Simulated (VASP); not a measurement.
# FeAs (Pnma) in VASP: single point with PBEsol

Aim: the single point of FeAs with PBEsol.

Everything below comes from runs of VASP 6.6.1. Logs are shortened: lines on timing, memory, paths and dates and some standing lists are left out, and cuts for length are marked.

## 1. The cell of the first run

It takes space group Pnma (No. 62, orthorhombic). The conventional cell has a = 5.404 Å, b = 3.351 Å, c = 5.990 Å, α = 90.00°, β = 90.00°, γ = 90.00°. Fe (site symmetry m) has 6 As at 2.33 to 2.55 Å and 4 Fe at 2.80 to 2.83 Å within 3.1 Å. As (site symmetry m) has 6 Fe at 2.33 to 2.55 Å and 2 As at 2.90 Å within 3.1 Å.

## 2. Single point, PBEsol

The input, INCAR:

```
ALGO = Normal ; EDIFF = 1E-6
ENCUT = 520 ; GGA = PS
ISIF = 2 ; ISMEAR = 0
LASPH = T ; LCHARG = F
LREAL = F ; LWAVE = F
NBANDS = 36 ; NELM = 100
PREC = Accurate ; SIGMA = 0.0216
```

The input, KPOINTS:

```
k-points
0
Gamma
  6 6 10
```

The input, POSCAR:

```
FeAs
1.0
    5.9895270000      0.0000000000      0.0000000000
    0.0000000000      5.4042860000      0.0000000000
    0.0000000000      0.0000000000      3.3514720000
Fe As
4 4
Direct
    0.1900000000      0.0100000000      0.2500000000
    0.8100000000      0.9900000000      0.7500000000
    0.6900000000      0.4900000000      0.7500000000
    0.3100000000      0.5100000000      0.2500000000
    0.5800000000      0.2000000000      0.2500000000
    0.4200000000      0.8000000000      0.7500000000
    0.0800000000      0.3000000000      0.7500000000
    0.9200000000      0.7000000000      0.2500000000
```

Potentials or basis: VASP PAW PBE potentials, release 64 (Fe, As).

Started as:

```bash
> cat potpaw_PBE.64/Fe/POTCAR potpaw_PBE.64/As/POTCAR > POTCAR
> mpirun -np 1 vasp_std > vasp.out
```

OUTCAR:

```text
EDIFF = 1E-6
   ENCUT = 520
   GGA = PS
   ISIF = 2
   ISMEAR = 0
   LASPH = T
   LREAL = F
   NELM = 100
   PREC = Accurate

 ion  position               nearest neighbor table
   1  0.190  0.010  0.250-   8 2.33   7 2.39   7 2.39   6 2.45   6 2.45   5 2.55   4 2.80   4 2.80
                             2 2.83   2 2.83
   2  0.810  0.990  0.750-   7 2.33   8 2.39   8 2.39   5 2.45   5 2.45   6 2.55   3 2.80   3 2.80
                             1 2.83   1 2.83
   3  0.690  0.490  0.750-   6 2.33   5 2.39   5 2.39   8 2.45   8 2.45   7 2.55   2 2.80   2 2.80
                             4 2.83   4 2.83
   4  0.310  0.510  0.250-   5 2.33   6 2.39   6 2.39   7 2.45   7 2.45   8 2.55   1 2.80   1 2.80
                             3 2.83   3 2.83
   5  0.580  0.200  0.250-   4 2.33   3 2.39   3 2.39   2 2.45   2 2.45   1 2.55   6 2.90   6 2.90

   6  0.420  0.800  0.750-   3 2.33   4 2.39   4 2.39   1 2.45   1 2.45   2 2.55   5 2.90   5 2.90

   7  0.080  0.300  0.750-   2 2.33   1 2.39   1 2.39   4 2.45   4 2.45   3 2.55   8 2.90   8 2.90

   8  0.920  0.700  0.250-   1 2.33   2 2.39   2 2.39   3 2.45   3 2.45   4 2.55   7 2.90   7 2.90

  LATTYP: Found a simple orthorhombic cell.
 ALAT       =     3.3514720000
 B/A-ratio  =     1.6125111593
 C/A-ratio  =     1.7871332358

  Lattice vectors:

 A1 = (   0.0000000000,   0.0000000000,  -3.3514720000)
 A2 = (   0.0000000000,   5.4042860000,   0.0000000000)
 A3 = (   5.9895270000,   0.0000000000,   0.0000000000)

Analysis of symmetry for initial positions (statically):
=====================================================================
 Subroutine PRICEL returns:
 Original cell was already a primitive cell.

 Routine SETGRP: Setting up the symmetry group for a
 simple orthorhombic supercell.

 Subroutine GETGRP returns: Found  8 space group operations
 (whereof  2 operations were pure point group operations)
 out of a pool of  8 trial point group operations.

The static configuration has the point symmetry S_2 .
 The point group associated with its full space group is D_2h.

Analysis of symmetry for dynamics (positions and initial velocities):
=====================================================================
 Subroutine PRICEL returns:
 Original cell was already a primitive cell.

 Routine SETGRP: Setting up the symmetry group for a
 simple orthorhombic supercell.

 Subroutine GETGRP returns: Found  8 space group operations
 (whereof  2 operations were pure point group operations)
 out of a pool of  8 trial point group operations.

[... 119 lines left out ...]
   ISIF   =      2    stress and relaxation
   ISYM   =      2    0-nonsym 1-usesym 2-fastsym
   POTIM  = 0.5000    time-step for ionic-motion
   TEBEG  =    0.0;   TEEND  =   0.0 temperature during run
   PSTRESS=    0.0 pullay stress
   NELECT =      52.0000    total number of electrons
   NUPDOWN=      -1.0000    fix difference up-down
   EMIN   =  10.00;   EMAX   =-10.00  energy-range for DOS
   EFERMI =   0.00;   METHOD = LEGACY
   ISMEAR =     0;   SIGMA  =   0.02  broadening in eV -4-tet -1-fermi 0-gaus
   EFERMI_NEDOS =   21; number of points for ismear=-14 and -15
   IALGO  =     38    algorithm
   IMIX   =      4    mixing-type and parameters
     AMIX     =   0.40;   BMIX     =  1.00
     AMIX_MAG =   1.60;   BMIX_MAG =  1.00
  volume/ion in A,a.u.               =      13.56        91.51
  Fermi-wavevector in a.u.,A,eV,Ry     =   1.281210  2.421137 22.333965  1.641500
  Thomas-Fermi vector in A             =   2.413593
   LORBIT       =      0    0 simple, 1 ext, 2 COOP (PROOUT), +10 PAW based schemes
   GGA     = PS    functional components
   LHFCALC =     F    Hartree Fock is set to
   AEXX    =    0.0000 exact exchange contribution
   IVDW    =     0    specifies the selected vdW correction
   LEPSILON=     F    determine dielectric tensor
   LRPA    =     F    only Hartree local field effects (RPA)
 non-spin polarized calculation
 Gauss-broadening in eV      SIGMA  =   0.02
  energy-cutoff  :      520.00
  volume of cell :      108.48
 maximum number of plane-waves:      2948
 NGX is ok and might be reduce to    48
   NGX = 23   NGY = 21   NGZ = 13

 number of electron      51.9999996 magnetization

 Free energy of the ion-electron system (eV)
  ---------------------------------------------------
  ext. energy  EPLUGINS =         0.00000000
  ---------------------------------------------------
  free energy    TOTEN  =       -58.12347388 eV

  energy without entropy =      -58.12068380  energy(sigma->0) =      -58.12207884

 E-fermi :   6.9806     XC(G=0): -12.2722

 val. band max:        6.9775466936   @ k =   0.3333   0.1667   0.3000
 cond. band min:       6.9843065811   @ k =   0.0000   0.1667   0.4000
 fundamental gap:      0.0067598875
 Fermi energy:         6.9805667437

 k-point     1 :       0.0000    0.0000    0.0000
  band No.  band energies     occupation
      1      -7.3778      2.00000
      2      -4.9932      2.00000
      3      -3.8223      2.00000
      4      -3.8176      2.00000
      5       0.1586      2.00000
      6       0.4548      2.00000
[... 925 lines left out ...]
     35      11.0999      0.00000
     36      11.0999      0.00000

 [... further k-points ...]

------------------------ aborting loop because EDIFF is reached ----------------------------------------

  FORCE on cell =-STRESS in cart. coord.  units (eV):
  Direction    XX          YY          ZZ          XY          YZ          ZX
  --------------------------------------------------------------------------------------
  -------------------------------------------------------------------------------------
  Total       -7.6622533     -6.9665051     -5.3015920      0.0000000     -0.0000000      0.0000000
  in kB     -113.1620071   -102.8866669    -78.2979586      0.0000000     -0.0000000      0.0000000
  external PRESSURE =     -98.1155442 kB  Pullay stress =       0.0000000 kB

 VOLUME and BASIS-vectors are now :
 -----------------------------------------------------------------------------
  energy-cutoff  :      520.00
  volume of cell :      108.48
      direct lattice vectors                 reciprocal lattice vectors
     5.989527000  0.000000000  0.000000000     0.166958092  0.000000000  0.000000000
     0.000000000  5.404286000  0.000000000     0.000000000  0.185038320  0.000000000
     0.000000000  0.000000000  3.351472000     0.000000000  0.000000000  0.298376355

 POSITION                                       TOTAL-FORCE (eV/Angst)
 -----------------------------------------------------------------------------------
      1.13801      0.05404      0.83787         0.742737     -0.315149     -0.000000
      4.85152      5.35024      2.51360        -0.742737      0.315149     -0.000000
      4.13277      2.64810      2.51360         0.742737      0.315149     -0.000000
      1.85675      2.75619      0.83787        -0.742737     -0.315149      0.000000
      3.47393      1.08086      0.83787        -0.095421     -0.123477      0.000000
      2.51560      4.32343      2.51360         0.095421      0.123477      0.000000
      0.47916      1.62129      2.51360        -0.095421      0.123477      0.000000
      5.51036      3.78300      0.83787         0.095421     -0.123477      0.000000
 -----------------------------------------------------------------------------------
    total drift:                                0.000000     -0.000000     -0.000000

  FREE ENERGIE OF THE ION-ELECTRON SYSTEM (eV)
  ---------------------------------------------------
  free  energy   TOTEN  =       -58.1234738824 eV

  energy  without entropy=      -58.1206838010  energy(sigma->0) =      -58.12207884
```

OSZICAR:

```text
N       E                     dE             d eps       ncg     rms          rms(c)
DAV:   1     0.405586874210E+03    0.40559E+03   -0.21493E+04  6912   0.155E+03
DAV:   2    -0.234643405634E+02   -0.42905E+03   -0.41222E+03  6912   0.367E+02
DAV:   3    -0.616914594437E+02   -0.38227E+02   -0.35657E+02  8596   0.124E+02
DAV:   4    -0.636737080404E+02   -0.19822E+01   -0.19393E+01  9328   0.282E+01
DAV:   5    -0.637231387248E+02   -0.49431E-01   -0.49377E-01  8804   0.398E+00    0.254E+01
DAV:   6    -0.701157084844E+02   -0.63926E+01   -0.99581E+01  9744   0.120E+02    0.309E+01
DAV:   7    -0.580866947307E+02    0.12029E+02   -0.48985E+01  8396   0.934E+01    0.579E+00
DAV:   8    -0.582100098313E+02   -0.12332E+00   -0.47660E+00  8152   0.112E+01    0.270E+00
DAV:   9    -0.581273187612E+02    0.82691E-01   -0.26704E-01 10388   0.562E+00    0.677E-01
DAV:  10    -0.581238451836E+02    0.34736E-02   -0.27134E-02  8168   0.963E-01    0.185E-01
DAV:  11    -0.581236776883E+02    0.16750E-03   -0.10854E-03  8424   0.275E-01    0.851E-02
DAV:  12    -0.581234963674E+02    0.18132E-03   -0.24242E-04  9652   0.960E-02    0.439E-02
DAV:  13    -0.581234823750E+02    0.13992E-04   -0.17107E-04 10644   0.948E-02    0.286E-02
DAV:  14    -0.581234742617E+02    0.81133E-05   -0.26612E-05 10420   0.501E-02    0.573E-03
DAV:  15    -0.581234738824E+02    0.37935E-06   -0.30460E-06  6000   0.100E-02
   1 F= -.58123474E+02 E0= -.58122079E+02  d E =-.279008E-02
```

It took 3 min on 1 thread of Intel Xeon Platinum 8559C (Emerald Rapids), shared host; peak memory 0.42 GiB.

What came out:

```
Free energy            : -58.1235 eV
Pressure               : -9.8 GPa
Largest force          : 0.807 eV/Å
Band gap on the k mesh : zero (bands 26 and 27 overlap by 0.18 eV)
```

Forces on the atoms (eV/Å):
```
Fe   0.743 -0.315  0.000
Fe  -0.743  0.315  0.000
Fe   0.743  0.315  0.000
Fe  -0.743 -0.315  0.000
As  -0.095 -0.123  0.000
As   0.095  0.123  0.000
As  -0.095  0.123  0.000
As   0.095 -0.123  0.000
```

Levels at points of the mesh, in eV from the Fermi level:
```
           k point  band 22  band 23  band 24  band 25  band 26  band 27  band 28  band 29  band 30  band 31
(0.00, 0.00, 0.00)    -0.73    -0.61    -0.43    -0.21    -0.18     0.04     0.42     1.14     1.61     2.92
(0.50, 0.00, 0.00)    -0.80    -0.44    -0.44    -0.40    -0.40     0.93     0.93     1.37     1.37     1.93
(0.00, 0.50, 0.00)    -0.90    -0.13    -0.13    -0.13    -0.13     0.76     0.76     1.78     1.78     2.28
(0.50, 0.50, 0.00)    -0.84    -0.38    -0.38    -0.13    -0.13     1.14     1.14     1.70     1.70     2.73
(0.00, 0.00, 0.50)    -0.51    -0.49    -0.49    -0.27    -0.27    -0.04    -0.04     0.85     0.85     1.74
(0.50, 0.00, 0.50)    -0.49    -0.39    -0.39    -0.21    -0.21    -0.08    -0.08     1.18     1.18     1.44
(0.00, 0.50, 0.50)    -0.22    -0.22    -0.22    -0.06    -0.06    -0.06    -0.06     1.21     1.21     1.21
(0.50, 0.50, 0.50)    -0.34    -0.34    -0.34    -0.07    -0.07    -0.07    -0.07     2.29     2.29     2.29
```

Caveat: the cell stands under tension; the PAW data sets were made with another functional, which shifts forces and pressure a little; the run has no spin polarisation. Spin polarisation is off, so any magnetic state and its effect on volume and gap are missing.
